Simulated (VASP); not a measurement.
# YHg (Pm-3m) in VASP: further runs

The runs below take YHg through relaxation of cell and atoms, relaxation of the atoms, with r2SCAN.

Program: VASP 6.6.1. These are calculated values, not measurements. Logs are shortened: lines on timing, memory, paths and dates and some standing lists are left out, and cuts for length are marked.

## Step 1: The cell of the first run

It takes space group Pm-3m (No. 221, cubic). The conventional cell has a = 3.680 Å, b = 3.680 Å, c = 3.680 Å, α = 90.00°, β = 90.00°, γ = 90.00°. Within 4.2 Å of Y (site symmetry m-3m) lie 8 Hg at 3.19 Å and 6 Y at 3.68 Å. Hg (site symmetry m-3m) has 8 Y at 3.19 Å and 6 Hg at 3.68 Å within 4.2 Å.

## Step 2: Relaxation of cell and atoms, r2SCAN

Contents of POSCAR:

```
YHg
1.0
    3.6800000000      0.0000000000      0.0000000000
    0.0000000000      3.6800000000      0.0000000000
    0.0000000000      0.0000000000      3.6800000000
Y Hg
1 1
Direct
    0.5000000000      0.5000000000      0.5000000000
    0.0000000000      0.0000000000      0.0000000000
```

Contents of INCAR.step1:

```
SYSTEM = YHg
ALGO = Normal
EDIFF = 1E-4
ENCUT = 600
GGA = PE
ISMEAR = -1
LASPH = .TRUE.
LCHARG = .FALSE.
LREAL = .FALSE.
LWAVE = .TRUE.
NELM = 60
PREC = Accurate
SIGMA = 0.1
```

Contents of INCAR.step2:

```
SYSTEM = YHg
ALGO = Normal
EDIFF = 1E-6
EDIFFG = -0.01
ENCUT = 600
IBRION = 2
ISIF = 3
ISMEAR = -1
ISTART = 1
LASPH = .TRUE.
LCHARG = .FALSE.
LMIXTAU = .TRUE.
LREAL = .FALSE.
LWAVE = .FALSE.
METAGGA = R2SCAN
NELM = 60
NSW = 80
PREC = Accurate
SIGMA = 0.1
```

Contents of KPOINTS:

```
k-points
0
G
  9 9 9
  0 0 0
```

Potentials or basis: VASP PAW PBE potentials, release 64 (Y_sv, Hg).

Started as:

```sh
> cat potpaw_PBE.64/Y_sv/POTCAR potpaw_PBE.64/Hg/POTCAR > POTCAR
> cp INCAR.step1 INCAR
> mpirun -np 1 vasp_std > vasp.out
> cp INCAR.step2 INCAR
> mpirun -np 1 vasp_std > vasp.out
```

OUTCAR:

```text
SYSTEM = YHg
   EDIFF = 1E-6
   EDIFFG = -0.01
   ENCUT = 600
   IBRION = 2
   ISIF = 3
   ISMEAR = -1
   ISTART = 1
   LASPH = .TRUE.
   LREAL = .FALSE.
   METAGGA = R2SCAN
   NELM = 60
   NSW = 80
   PREC = Accurate

 ion  position               nearest neighbor table
   1  0.500  0.500  0.500-   2 3.19   2 3.19   2 3.19   2 3.19   2 3.19   2 3.19   2 3.19   2 3.19

   2  0.000  0.000  0.000-   1 3.19   1 3.19   1 3.19   1 3.19   1 3.19   1 3.19   1 3.19   1 3.19

  LATTYP: Found a simple cubic cell.
 ALAT       =     3.6800000000

  Lattice vectors:

 A1 = (   3.6800000000,   0.0000000000,   0.0000000000)
 A2 = (   0.0000000000,   3.6800000000,   0.0000000000)
 A3 = (   0.0000000000,   0.0000000000,   3.6800000000)

Analysis of symmetry for initial positions (statically):
=====================================================================
 Subroutine PRICEL returns:
 Original cell was already a primitive cell.

 Routine SETGRP: Setting up the symmetry group for a
 simple cubic supercell.

 Subroutine GETGRP returns: Found 48 space group operations
 (whereof 48 operations were pure point group operations)
 out of a pool of 48 trial point group operations.

The static configuration has the point symmetry O_h .

Analysis of symmetry for dynamics (positions and initial velocities):
=====================================================================
 Subroutine PRICEL returns:
 Original cell was already a primitive cell.

 Routine SETGRP: Setting up the symmetry group for a
 simple cubic supercell.

 Subroutine GETGRP returns: Found 48 space group operations
 (whereof 48 operations were pure point group operations)
 out of a pool of 48 trial point group operations.

The dynamic configuration has the point symmetry O_h .

 Subroutine INISYM returns: Found 48 space group operations
 (whereof 48 operations are pure point group operations),
 and found     1 'primitive' translations

----------------------------------------------------------------------------------------

                                     Primitive cell

  volume of cell :      49.8360

  direct lattice vectors                    reciprocal lattice vectors
     3.680000000  0.000000000  0.000000000     0.271739130  0.000000000  0.000000000
     0.000000000  3.680000000  0.000000000     0.000000000  0.271739130  0.000000000
     0.000000000  0.000000000  3.680000000     0.000000000  0.000000000  0.271739130

  length of vectors
     3.680000000  3.680000000  3.680000000     0.271739130  0.271739130  0.271739130

  position of ions in fractional coordinates (direct lattice)
     0.500000000  0.500000000  0.500000000
     0.000000000  0.000000000  0.000000000

  ion indices of the primitive-cell ions
   primitive index   ion index
                 1           1
                 2           2

----------------------------------------------------------------------------------------

 KPOINTS: k-points

Automatic generation of k-mesh.
 Grid dimensions read from file:
 generate k-points for:    9    9    9

 Generating k-lattice:

  Cartesian coordinates                     Fractional coordinates (reciprocal lattice)
     0.030193237  0.000000000  0.000000000     0.111111111  0.000000000  0.000000000
     0.000000000  0.030193237  0.000000000     0.000000000  0.111111111  0.000000000
     0.000000000  0.000000000  0.030193237     0.000000000  0.000000000  0.111111111

  Length of vectors
     0.030193237  0.030193237  0.030193237

  Shift w.r.t. Gamma in fractional coordinates (k-lattice)
     0.000000000  0.000000000  0.000000000

 Subroutine IBZKPT returns following result:
 ===========================================

 Found     35 irreducible k-points:

 Following reciprocal coordinates:
            Coordinates               Weight
  0.000000  0.000000  0.000000      1.000000
  0.111111  0.000000  0.000000      6.000000
  0.222222  0.000000  0.000000      6.000000
  0.333333  0.000000  0.000000      6.000000
  0.444444  0.000000  0.000000      6.000000
  0.111111  0.111111  0.000000     12.000000
[... 16 lines left out ...]
  0.333333  0.333333  0.111111     24.000000
  0.444444  0.333333  0.111111     48.000000
 [... further k-points ...]
   k-points           NKPTS =     35   k-points in BZ     NKDIM =     35   number of bands    NBANDS=     15
   number of dos      NEDOS =    301   number of ions     NIONS =      2
   total plane-waves  NPLWV =  27000
   dimension x,y,z NGX =    30 NGY =   30 NGZ =   30
   dimension x,y,z NGXF=    60 NGYF=   60 NGZF=   60
   ions per type =               1   1
   NGX,Y,Z   is equivalent  to a cutoff of  13.55, 13.55, 13.55 a.u.
   NGXF,Y,Z  is equivalent  to a cutoff of  27.11, 27.11, 27.11 a.u.
 SYSTEM =  YHg
   PREC   = accura    normal or accurate (medium, high low for compatibility)
   ISTART =      1    job   : 0-new  1-cont  2-samecut
   ICHARG =      0    charge: 1-file 2-atom 10-const
   ISPIN  =      1    spin polarized calculation?
   LNONCOLLINEAR =      F non collinear calculations
   LSORBIT =      F    spin-orbit coupling
   LASPH  =      T    aspherical Exc in radial PAW
   ENCUT  =  600.0 eV  44.10 Ry    6.64 a.u.   7.35  7.35  7.35*2*pi/ulx,y,z
   NELM   =     60;   NELMIN=  2; NELMDL=  0     # of ELM steps
   EDIFF  = 0.1E-05   stopping-criterion for ELM
   LREAL  =      F    real-space projection
   EDIFFG = -.1E-01   stopping-criterion for IOM
   NSW    =     80    number of steps for IOM
   IBRION =      2    ionic relax: 0-MD 1-quasi-New 2-CG
   NFREE  =      1    steps in history (QN), initial steepest desc. (CG)
   ISIF   =      3    stress and relaxation
   ISYM   =      2    0-nonsym 1-usesym 2-fastsym
   POTIM  = 0.5000    time-step for ionic-motion
   TEBEG  =    0.0;   TEEND  =   0.0 temperature during run
   PSTRESS=    0.0 pullay stress
   NELECT =      23.0000    total number of electrons
   NUPDOWN=      -1.0000    fix difference up-down
   EMIN   =  10.00;   EMAX   =-10.00  energy-range for DOS
   EFERMI =   0.00;   METHOD = LEGACY
   ISMEAR =    -1;   SIGMA  =   0.10  broadening in eV -4-tet -1-fermi 0-gaus
   EFERMI_NEDOS =   21; number of points for ismear=-14 and -15
   IALGO  =     38    algorithm
   IMIX   =      4    mixing-type and parameters
     AMIX     =   0.40;   BMIX     =  1.00
     AMIX_MAG =   1.60;   BMIX_MAG =  1.00
  volume/ion in A,a.u.               =      24.92       168.16
  Fermi-wavevector in a.u.,A,eV,Ry     =   1.265133  2.390755 21.776972  1.600562
  Thomas-Fermi vector in A             =   2.398402
   LORBIT       =      0    0 simple, 1 ext, 2 COOP (PROOUT), +10 PAW based schemes
   METAGGA = R2SCAN    functional components
   LHFCALC =     F    Hartree Fock is set to
   AEXX    =    0.0000 exact exchange contribution
   IVDW    =     0    specifies the selected vdW correction
   LEPSILON=     F    determine dielectric tensor
   LRPA    =     F    only Hartree local field effects (RPA)
 conjugate gradient relaxation of ions
 non-spin polarized calculation
  energy-cutoff  :      600.00
  volume of cell :       49.84
 maximum number of plane-waves:      1743
 NGX is ok and might be reduce to    30
   NGX = 15   NGY = 15   NGZ = 15

--------------------------------------- Ionic step        1  -------------------------------------------

 number of electron      22.9999997 magnetization

 Free energy of the ion-electron system (eV)
  ---------------------------------------------------
  ext. energy  EPLUGINS =         0.00000000
  ---------------------------------------------------
  free energy    TOTEN  =       -70.87747817 eV

  energy without entropy =      -70.83122874  energy(sigma->0) =      -70.85435346

------------------------ aborting loop because EDIFF is reached ----------------------------------------

  FORCE on cell =-STRESS in cart. coord.  units (eV):
  Direction    XX          YY          ZZ          XY          YZ          ZX
  --------------------------------------------------------------------------------------
  -------------------------------------------------------------------------------------
  Total        0.5006807      0.5006807      0.5006807      0.0000000      0.0000000     -0.0000000
  in kB       16.0963713     16.0963713     16.0963713      0.0000000      0.0000000     -0.0000000
  external PRESSURE =      16.0963713 kB  Pullay stress =       0.0000000 kB
[... 129 lines left out ...]
  energy  without entropy=      -70.8363196421  energy(sigma->0) =      -70.85945979

--------------------------------------- Ionic step        5  -------------------------------------------

 number of electron      22.9999996 magnetization

 Free energy of the ion-electron system (eV)
  ---------------------------------------------------
  ext. energy  EPLUGINS =         0.00000000
  ---------------------------------------------------
  free energy    TOTEN  =       -70.88260920 eV

  energy without entropy =      -70.83632446  energy(sigma->0) =      -70.85946683

 E-fermi :   3.9642     XC(G=0): -11.2849

 val. band max:        3.9623425402   @ k =   0.2222   0.2222   0.0000
 cond. band min:       4.0815367827   @ k =   0.3333   0.2222   0.1111
 fundamental gap:      0.1191942425
 Fermi energy:         3.9641674778

 k-point     1 :       0.0000    0.0000    0.0000
  band No.  band energies     occupation
      1     -40.9292      2.00000
      2     -20.1462      2.00000
      3     -20.1462      2.00000
      4     -20.1462      2.00000
      5      -4.4095      2.00000
      6      -4.1984      2.00000
      7      -4.1984      2.00000
      8      -3.5989      2.00000
      9      -3.5989      2.00000
     10      -3.5989      2.00000
     11       4.3726      0.03312
     12       4.3726      0.03312
     13       7.9442      0.00000
     14       7.9442      0.00000
     15       7.9442      0.00000
[... 397 lines left out ...]
 k-point    24 :       0.4444    0.3333    0.1111
  band No.  band energies     occupation
      1     -40.9015      2.00000
      2     -20.3476      2.00000
      3     -20.2911      2.00000
      4     -20.1370      2.00000
      5      -4.0843      2.00000
      6      -3.9505      2.00000
      7      -3.8354      2.00000
      8      -3.7958      2.00000
      9      -3.3640      2.00000
     10      -1.1330      2.00000
     11       2.2561      2.00000
     12       3.5674      1.96288
     13       5.1869      0.00001
     14       6.5292      0.00000
     15       7.0429      0.00000

 [... further k-points ...]

------------------------ aborting loop because EDIFF is reached ----------------------------------------

  FORCE on cell =-STRESS in cart. coord.  units (eV):
  Direction    XX          YY          ZZ          XY          YZ          ZX
  --------------------------------------------------------------------------------------
  -------------------------------------------------------------------------------------
  Total        0.0027509      0.0027509      0.0027509      0.0000000     -0.0000000      0.0000000
  in kB        0.0866569      0.0866569      0.0866569      0.0000000     -0.0000000      0.0000000
  external PRESSURE =       0.0866569 kB  Pullay stress =       0.0000000 kB
[... 17 lines left out ...]
  FREE ENERGIE OF THE ION-ELECTRON SYSTEM (eV)
  ---------------------------------------------------
  free  energy   TOTEN  =       -70.8826092032 eV

  energy  without entropy=      -70.8363244587  energy(sigma->0) =      -70.85946683

 reached required accuracy - stopping structural energy minimisation
```

Wall time 15 min (1 thread of Intel Xeon 8259CL, shared host); peak memory 0.22 GiB.

Results:

* Free energy: -70.8826 eV
* Relaxed volume: 25.43 Å³/atom
* Relaxed cell: a = 3.705 Å, b = 3.705 Å, c = 3.705 Å, α = 90.00°, β = 90.00°, γ = 90.00°
* Space group after relaxing (to 0.1 Å): Pm-3m (No. 221)
* Energy gained by relaxing: 2.6 meV/atom
* Ionic steps: 5
* Pressure after relaxing: 0.0 GPa
* Band gap on the k mesh: zero (an odd number of electrons rules out a gap without spin polarisation)

The path:
```tsv
step	energy change (eV)	largest force (eV/Å)	pressure (GPa)	volume (Å³)
1	0.0000	0.0000	1.61	49.84
2	-0.0025	0.0000	-1.12	51.66
3	-0.0051	0.0000	-0.09	50.89
4	-0.0051	0.0000	0.10	50.83
5	-0.0051	0.0000	0.01	50.86
```

Final structure:
```
CELL_PARAMETERS angstrom
3.70506 0.00000 0.00000
0.00000 3.70506 0.00000
0.00000 0.00000 3.70506
ATOMIC_POSITIONS crystal
Y 0.50000 0.50000 0.50000
Hg 0.00000 0.00000 0.00000
```

Levels at points of the mesh, in eV from the Fermi level:
```
           k point  band 8  band 9  band 10  band 11  band 12  band 13  band 14  band 15
(0.00, 0.00, 0.00)   -7.56   -7.56    -7.56     0.41     0.41     3.98     3.98     3.98
```

Caveat: the PAW data sets were made with another functional, which shifts forces and pressure a little; spin-orbit coupling is left out, which moves the levels of the heavy elements. Zero-point motion and thermal expansion aren't in these numbers.

## Step 3: Relaxation of the atoms, r2SCAN

This run uses another cell than the first one, of 23.91 Å³/atom.

Contents of POSCAR:

```
YHg
1.0
    3.6295304400      0.0000000000      0.0000000000
    0.0000000000      3.6295304400      0.0000000000
    0.0000000000      0.0000000000      3.6295304400
Y Hg
1 1
Direct
    0.5000000000      0.5000000000      0.5000000000
    0.0000000000      0.0000000000      0.0000000000
```

Contents of INCAR.step1:

```
PREC     = Accurate       # precision mode
ENCUT    = 520            # plane-wave cutoff, eV
ISMEAR   = -1             # smearing method
SIGMA    = 0.1            # smearing width, eV
LREAL    = F              # projectors in reciprocal space
LASPH    = T              # aspherical terms in the spheres
NELM     = 80             # most SCF steps
GGA      = PE             # functional
ALGO     = Normal         # electronic algorithm
EDIFF    = 1E-4           # SCF threshold, eV
LWAVE    = T              # write WAVECAR
LCHARG   = F              # write CHGCAR
```

Contents of INCAR.step2:

```
PREC     = Accurate       # precision mode
ENCUT    = 520            # plane-wave cutoff, eV
EDIFF    = 1E-6           # SCF threshold, eV
ISMEAR   = -1             # smearing method
SIGMA    = 0.1            # smearing width, eV
LREAL    = F              # projectors in reciprocal space
LASPH    = T              # aspherical terms in the spheres
NELM     = 80             # most SCF steps
ALGO     = Normal         # electronic algorithm
ISIF     = 2              # what is computed and relaxed
LWAVE    = F              # write WAVECAR
LCHARG   = F              # write CHGCAR
METAGGA  = R2SCAN         # meta-GGA
LMIXTAU  = T            
IBRION   = 2              # ionic algorithm
NSW      = 50             # ionic steps
EDIFFG   = -0.01          # ionic threshold
ISTART   = 1
```

Contents of KPOINTS:

```
Automatic mesh
0
Gamma
  9 9 9
```

Potentials or basis: VASP PAW PBE potentials, release 64 (Y_sv, Hg).

Started as:

```sh
> cat potpaw_PBE.64/Y_sv/POTCAR potpaw_PBE.64/Hg/POTCAR > POTCAR
> cp INCAR.step1 INCAR
> mpirun -np 1 vasp_std > vasp.out
> cp INCAR.step2 INCAR
> mpirun -np 1 vasp_std > vasp.out
```

OUTCAR:

```text
PREC = Accurate
   ENCUT = 520
   EDIFF = 1E-6
   ISMEAR = -1
   LREAL = F
   LASPH = T
   NELM = 80
   ISIF = 2
   METAGGA = R2SCAN
   IBRION = 2
   NSW = 50
   EDIFFG = -0.01
   ISTART = 1

 ion  position               nearest neighbor table
   1  0.500  0.500  0.500-   2 3.14   2 3.14   2 3.14   2 3.14   2 3.14   2 3.14   2 3.14   2 3.14

   2  0.000  0.000  0.000-   1 3.14   1 3.14   1 3.14   1 3.14   1 3.14   1 3.14   1 3.14   1 3.14
[... 627 lines left out ...]

  FORCE on cell =-STRESS in cart. coord.  units (eV):
  Direction    XX          YY          ZZ          XY          YZ          ZX
  --------------------------------------------------------------------------------------
  -------------------------------------------------------------------------------------
  Total        1.5601669      1.5601669      1.5601669     -0.0000000     -0.0000000     -0.0000000
  in kB       52.2793648     52.2793648     52.2793648     -0.0000000     -0.0000000     -0.0000000
  external PRESSURE =      52.2793648 kB  Pullay stress =       0.0000000 kB

 VOLUME and BASIS-vectors are now :
 -----------------------------------------------------------------------------
  energy-cutoff  :      520.00
  volume of cell :       47.81
      direct lattice vectors                 reciprocal lattice vectors
     3.629530440  0.000000000  0.000000000     0.275517733  0.000000000  0.000000000
     0.000000000  3.629530440  0.000000000     0.000000000  0.275517733  0.000000000
     0.000000000  0.000000000  3.629530440     0.000000000  0.000000000  0.275517733

 POSITION                                       TOTAL-FORCE (eV/Angst)
 -----------------------------------------------------------------------------------
      1.81477      1.81477      1.81477         0.000000      0.000000      0.000000
      0.00000      0.00000      0.00000         0.000000      0.000000      0.000000
 -----------------------------------------------------------------------------------
    total drift:                               -0.000000      0.000000      0.000000

  FREE ENERGIE OF THE ION-ELECTRON SYSTEM (eV)
  ---------------------------------------------------
  free  energy   TOTEN  =       -70.8342496633 eV

  energy  without entropy=      -70.7875922447  energy(sigma->0) =      -70.81092095

 reached required accuracy - stopping structural energy minimisation
```

It took 2.9 min on 1 thread of Intel Xeon 8259CL, shared host; peak memory 0.2 GiB.

Results:

```yaml
Free_energy: -70.8342 eV
Pressure_after_relaxing: 5.2 GPa
Band_gap_on_the_k_mesh: zero (an odd number of electrons rules out a gap without spin polarisation)
```

Final structure:
```
Y Hg
1.0
     3.62953    0.00000    0.00000
     0.00000    3.62953    0.00000
     0.00000    0.00000    3.62953
Y Hg
1 1
Direct
  0.50000 0.50000 0.50000
  0.00000 0.00000 0.00000
```

Levels at points of the mesh, in eV from the Fermi level:
| k point | band 9 | band 10 | band 11 | band 12 | band 13 | band 14 |
| --- | --- | --- | --- | --- | --- | --- |
| (0.00, 0.00, 0.00) | -7.72 | -7.72 | 0.42 | 0.42 | 4.24 | 4.24 |

Caveat: the relaxation stopped at its first step, so nothing moved; the PAW data sets were made with another functional, which shifts forces and pressure a little; spin-orbit coupling is left out, which moves the levels of the heavy elements.
